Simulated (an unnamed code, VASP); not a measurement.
# PbF2 (Fluorocronite): VASP beside the unnamed code, part 2 of 2

Wanted: the spread between two codes on one cell, functional and k mesh. The cell is taken from a series of runs on this material, whose earlier steps may have relaxed, scaled, displaced or heated it; both programs get it as it stands.

VASP 6.6.1 and the unnamed code.

So far: The starting structure; VASP: relaxation of cell and atoms, PBEsol with D3(BJ).

### 3. The unnamed code: relaxation of cell and atoms, PBEsol with D3(BJ)

Level of this step: the unnamed code beside VASP: Kohn-Sham DFT, plane waves, PBEsol with D3(BJ) (unnamed code).

The unnamed code runs on its default PAW (the set named soft_2) files.

The same cell, functional, mesh and smearing now go to the unnamed code, which takes its cutoff from its data sets.

Contents of input.yaml:

```yaml
crystal:
  lattice:
    - [0.0, 2.96985, 2.96985]
    - [2.96985, 0.0, 2.96985]
    - [2.96985, 2.96985, 0.0]
  atoms:
    - { symbol: Pb, position: [0.0, 0.0, 0.0] }
    - { symbol: F, position: [0.25, 0.25, 0.25] }
    - { symbol: F, position: [0.75, 0.75, 0.75] }
kpoints:
  mp_grid: { grid: [6, 6, 6] }
hamiltonian:
  xc: pbesol
  dispersion: d3bj
scf:
  occupations: { method: gaussian, width: 0.02 }
output:
  forces: true
  stress: true
  eigenvalues: true
relax:
  adjacent_minimum: "off"
  f_tol: 0.005
  max_steps: 60
  cell: { stress_tol: 0.03 }
```

Launch:

```console
$ dft run input.yaml --threads 4 --pin off --max-ram 8192MiB --backend cpu --events-out ev --progress --plain --runs-dir out
```

Numbers of over 12 decimals in the logs are rounded to 6 here.

Output:

```text
Engine: dft, aarch64-unknown-linux-gnu
Pseudopotentials: kind: paw
Pseudopotential: Pb, paw, valence charge 14, recommended cutoff 420 eV (normal), Pb.paw
Pseudopotential: F, paw, valence charge 7, recommended cutoff 420 eV (normal), F.paw
Functional definition: PBEsol
  exchange = pbesol_x
  correlation = pbesol_c
Crystal: 3 atoms, lattice volume = 52.388 Å³
Basis set: ecut = 420 eV, 965 PW (Γ), exchange–correlation on 60×60×60 points (8 copies of the dense FFT grid, shifted against one another)
Bands: 18, of which v1, the nominal top of the filled ones, is band 14 counted from 1 (13 counted from 0)
Symmetry: 48 space group operations
Space group: Fm-3m (ITA 225), of the structure as read, at distance tolerance 3.7e-5 Å
k-points: 16 of 216
Non-local potential: Pb, projectors of the file, l = 0: 2, l = 1: 2, l = 2: 2, l = 3: 2
Non-local potential: F, projectors of the file, l = 0: 2, l = 1: 2, l = 2: 1
PAW form: soft (Blöchl's): semilocal exchange-correlation on the pseudo side does not see the compensation charge
PAW frozen core: Pb, regenerated for the run's functional, and the local potential with it (the file was generated under x = pbe(κ = 0.804, μ = 0.219515), c = pbe(β = 0.066725))
PAW frozen core: F, regenerated for the run's functional, and the local potential with it (the file was generated under x = pbe(κ = 0.804, μ = 0.219515), c = pbe(β = 0.066725))
PAW one-centre angular grid: Pb, 590 points (default); XC on 64 Gauss nodes
PAW one-centre angular grid: F, 110 points (default); XC on 64 Gauss nodes
Initial density: superposition of atomic densities (neutral atoms: chi_scale 0, normalization atom), corrected by the library's trained network
Initial wavefunctions: pseudopotential atomic-orbital guess
Functional: x = pbesol(κ = 0.804, μ = 0.123457), c = pbesol(β = 0.046)
SCF iter   1: F=—  HF=-13357.671543 eV  |F-HF|=—  |Δ(HF+E_count)|=         —  Δρ=1.46e-2  dr2=7.64e-2  ethr=1.77e-3  ⟨swp⟩=6.0  Hψ=1417  notcnv=0
preconditioner: auto → none  [insulator: Δε(μ)=4.162 eV  Ē_g=16.908 eV  σ=0.020 eV  W_gap=1.00  n_scr=14 (ndim 8)  ℏωp=27.1 eV  f_vac=0.132  D(μ)=0.00/eV (n_scr^D=0)  ε∞_Penn≈3.6]
SCF iter   2: F=—  HF=-13357.660506 eV  |F-HF|=—  |Δ(HF+E_count)|=   1.10e-2  Δρ=9.91e-3  dr2=3.28e-2  ethr=2.73e-4  ⟨swp⟩=2.2  Hψ=709  notcnv=0
SCF iter   3: F=—  HF=-13357.651316 eV  |F-HF|=—  |Δ(HF+E_count)|=   9.19e-3  Δρ=5.41e-4  dr2=1.08e-4  ethr=1.17e-4  ⟨swp⟩=2.1  Hψ=504  notcnv=0
SCF iter   4: F=—  HF=-13357.651343 eV  |F-HF|=—  |Δ(HF+E_count)|=   2.71e-5  Δρ=1.59e-4  dr2=6.20e-6  ethr=3.85e-7  ⟨swp⟩=2.0  Hψ=539  notcnv=0
SCF iter   5: F=—  HF=-13357.651337 eV  |F-HF|=—  |Δ(HF+E_count)|=   6.37e-6  Δρ=6.14e-5  dr2=2.44e-6  ethr=2.21e-8  ⟨swp⟩=2.0  Hψ=480  notcnv=0
SCF iter   6: F=—  HF=-13357.651336 eV  |F-HF|=—  |Δ(HF+E_count)|=   1.08e-6  Δρ=1.46e-5  dr2=1.21e-7  ethr=8.71e-9  ⟨swp⟩=2.0  Hψ=456  notcnv=0
SCF iter   7: F=-13357.651336 eV  HF=-13357.651336 eV  |F-HF|=7.11e-10  |Δ(HF+E_count)|=   4.66e-8  Δρ=1.33e-6  dr2=1.04e-9  ethr=3.57e-10  ⟨swp⟩=5.0  Hψ=1230  notcnv=0
SCF 1 converged in 7 iterations: F = -13357.651336 eV  dr2 = 1.04e-9
  greatest PAW one-centre occupation: 0.984 electrons in one spin orbital (limit 2), on the Pb atom at site 0 (counted from 0), in its partial waves of l = 2
relax step   1: F+E_penalty+E_count = -13357.65133583 eV  Δ(F+E_penalty+E_count) = +0.000e0 eV  max|allowed force component| = 2.467e-17 eV/Å  Δτ_max = 0.0000 Å  P = -2.849 GPa  Ω = 52.388 Å³  (7 SCF iters, dr2 threshold 1.00e-7 eV, accepted)
[...]
relax step   4: F+E_penalty+E_count = -13357.67444720 eV  Δ(F+E_penalty+E_count) = -3.213e-4 eV  max|allowed force component| = 7.247e-17 eV/Å  Δτ_max = 0.0000 Å  P = -0.007 GPa  Ω = 50.523 Å³  energy of the carried Pulay correction = +5.991e-3 eV  (4 SCF iters, dr2 threshold 5.57e-8 eV, accepted)
[...]
relax step   5: F+E_penalty+E_count = -13357.66959652 eV  Δ(F+E_penalty+E_count) = +4.851e-3 eV  max|allowed force component| = 4.780e-17 eV/Å  Δτ_max = 0.0000 Å  P = -0.219 GPa  Ω = 50.523 Å³  stress off target by 2.19e-1 GPa  SCF on the basis re-selected at this cell (its energy is not comparable with the rows above)  (6 SCF iters)
[...]
relax step   6: F+E_penalty+E_count = -13357.67010238 eV  Δ(F+E_penalty+E_count) = -5.059e-4 eV  max|allowed force component| = 8.789e-17 eV/Å  Δτ_max = 0.0000 Å  P = -0.006 GPa  Ω = 50.395 Å³  energy of the carried Pulay correction = +4.152e-4 eV  (5 SCF iters, dr2 threshold 1.20e-7 eV, accepted)
[...]
relax step   7: F+E_penalty+E_count = -13357.66967371 eV  Δ(F+E_penalty+E_count) = +4.287e-4 eV  max|allowed force component| = 8.635e-17 eV/Å  Δτ_max = 0.0000 Å  P = -0.016 GPa  Ω = 50.395 Å³  stress off target by 1.60e-2 GPa  SCF on the basis re-selected at this cell (its energy is not comparable with the rows above)  (5 SCF iters)
basis re-selected at this cell: Δ(F+E_penalty+E_count) = +4.287e-4 eV, ΔP = -0.010 GPa vs the last step (what re-selecting the basis moved, of the pressure what is left beyond the Pulay correction that the steps carried, after the strain that the cell walked since its last selection, with what the two solves' SCF thresholds leave and, on support functions, any second-order correction that the steps lacked; it is no m [...]
SCF converged after 5 iterations
Free energy (F): -13357.669674 eV
Harris-Foulkes:  -13357.669674 eV  (|F-HF|=2.18e-11)
Internal energy: -13357.669674 eV  (E = F + TS)
E sigma→0 (E₀):  -13357.669674 eV
Fermi energy:    7.525918 eV
--- Per-component energies (eV) ---
  E_band       = -115.845154
  E_kinetic    = 698.090449
  E_local      = -2216.511208  (includes V_loc(G=0)·N_el)
  E_nonlocal   = 499.892971
  E_hartree    = 849.063963
  E_xc         = -377.505812
  E_vxc        = -336.752581  (∫ρ·V_xc dr)
  E_paw        = -10638.083964  (= ΣΔE_a)
  E_vpaw       = -458.696834  (= ΣTr[D̂ρ^β])
  E_aug_tail   = 0.004060  (compensation charges beyond the density's cutoff)
  E_ewald      = -2172.330456
  E_disp       = -0.436678  (pairwise vdW)
  E_core_change = 0.147002  (= ΣΔE_core)
  E_smearing   = -0.000000  (= −TS)
  E_closure    = -0.000000  (closes the sum)
  Σ components = -13357.669674   (vs F -13357.669674, Δ=0.00e0)
--- Forces (eV/Å), atoms counted from 1 ---
  atom   1  Pb    -0.00000000     0.00000000    -0.00000000
  atom   2  F      0.00000000     0.00000000     0.00000000
  atom   3  F     -0.00000000    -0.00000000     0.00000000
  max |Σ_I F_I| component: 1.85e-17 eV/Å
--- Stress (GPa, compression-positive) ---
       -0.015979      -0.000000      -0.000000
       -0.000000      -0.015979      -0.000000
       -0.000000      -0.000000      -0.015979
  P = ⅓ Tr σ = -0.0160 GPa (-0.160 kbar)
--- Band table (eV; the first three rows and the last of 16) ---
  k-point 0: bands = [... 10 lower, 2.6866, 3.1936, 3.1936, 3.1936, 12.0902, 12.0902, 12.0902, 15.9728]
  k-point 1: bands = [... 10 lower, 2.6242, 3.1516, 3.1516, 3.9155, 11.2637, 12.3285, 12.3285, 17.4266]
  k-point 2: bands = [... 10 lower, 2.5029, 3.0690, 3.0690, 4.9144, 10.5026, 12.8186, 12.8186, 18.5635]
  k-point 15: bands = [... 10 lower, 2.9984, 3.5841, 3.7075, 5.3523, 10.5643, 12.2920, 12.9166, 15.0911]
--- Relaxed structure (5 steps of the walk, 5 accepted, 2 SCFs on fresh bases) ---
  F+E_penalty+E_count = -13357.66967371 eV   max|allowed force component| = 8.635e-17 eV/Å   (the final SCF, on the basis selected at the relaxed cell)
  cell:  # Å, volume = 50.3949 Å³
    - [0, 2.931695, 2.931695]
    - [2.931695, 0, 2.931695]
    - [2.931695, 2.931695, 0]
  atoms:
    - { symbol: Pb, position: [0, 0, 0] }
    - { symbol: F, position: [0.250000, 0.250000, 0.250000] }
    - { symbol: F, position: [0.750000, 0.750000, 0.750000] }
```

Run time: 2.7 s. Hardware: 4 threads of Arm Neoverse V1, shared host; peak memory 0.33 GiB.

Reading the cycles: dr2 is the Hartree energy of the density residual (eV), the measure of convergence; HF is the Harris–Foulkes estimate of the energy, which meets the free energy F at convergence.

### 4. Comparison

Known differences besides the potentials themselves: the cutoff is 420 eV in the unnamed code and 600 eV in VASP; the unnamed code makes its cores anew for this functional, VASP keeps those of its PBE data sets; the unnamed code adds a Pulay correction to the stress that steers its cell, VASP none. Total energies have different zeros and are not compared.

Both answers:

| quantity | unnamed code | VASP | difference |
| --- | --- | --- | --- |
| volume (Å³) | 50.39 | 50.23 | +0.34 % |
| edge a after relaxation, in the typed setting (Å) | 4.146 | 4.141 | +0.11 % |

### 5. Results

| Property | Result |
| --- | --- |
| difference in volume (relaxation of cell and atoms, PBEsol with D3(BJ)) | 0.34 % |

What this shows: The difference in volume is 0.34 % (relaxation of cell and atoms, PBEsol with D3(BJ)), within the 1.2 % picked in this series as the mark of a large difference, as far as the stopping tolerances let one tell. How closely two codes agree says nothing of how well the functional describes the real material.

[Lines on the potential files, build, host, timing and source positions are cut from VASP's logs without a mark.]

[Logs are printed without paths, hosts, clocks, repeated set-up lines and the standing remarks that a program may print on its own settings, such as how far it seeks lower states.]

[Hosts, paths, dates, database ids (printed as entryN), source tags and the programs' standing remarks are cut or masked in the printed files.]

[VASP runs that did not converge can be left out without a line of their own.]
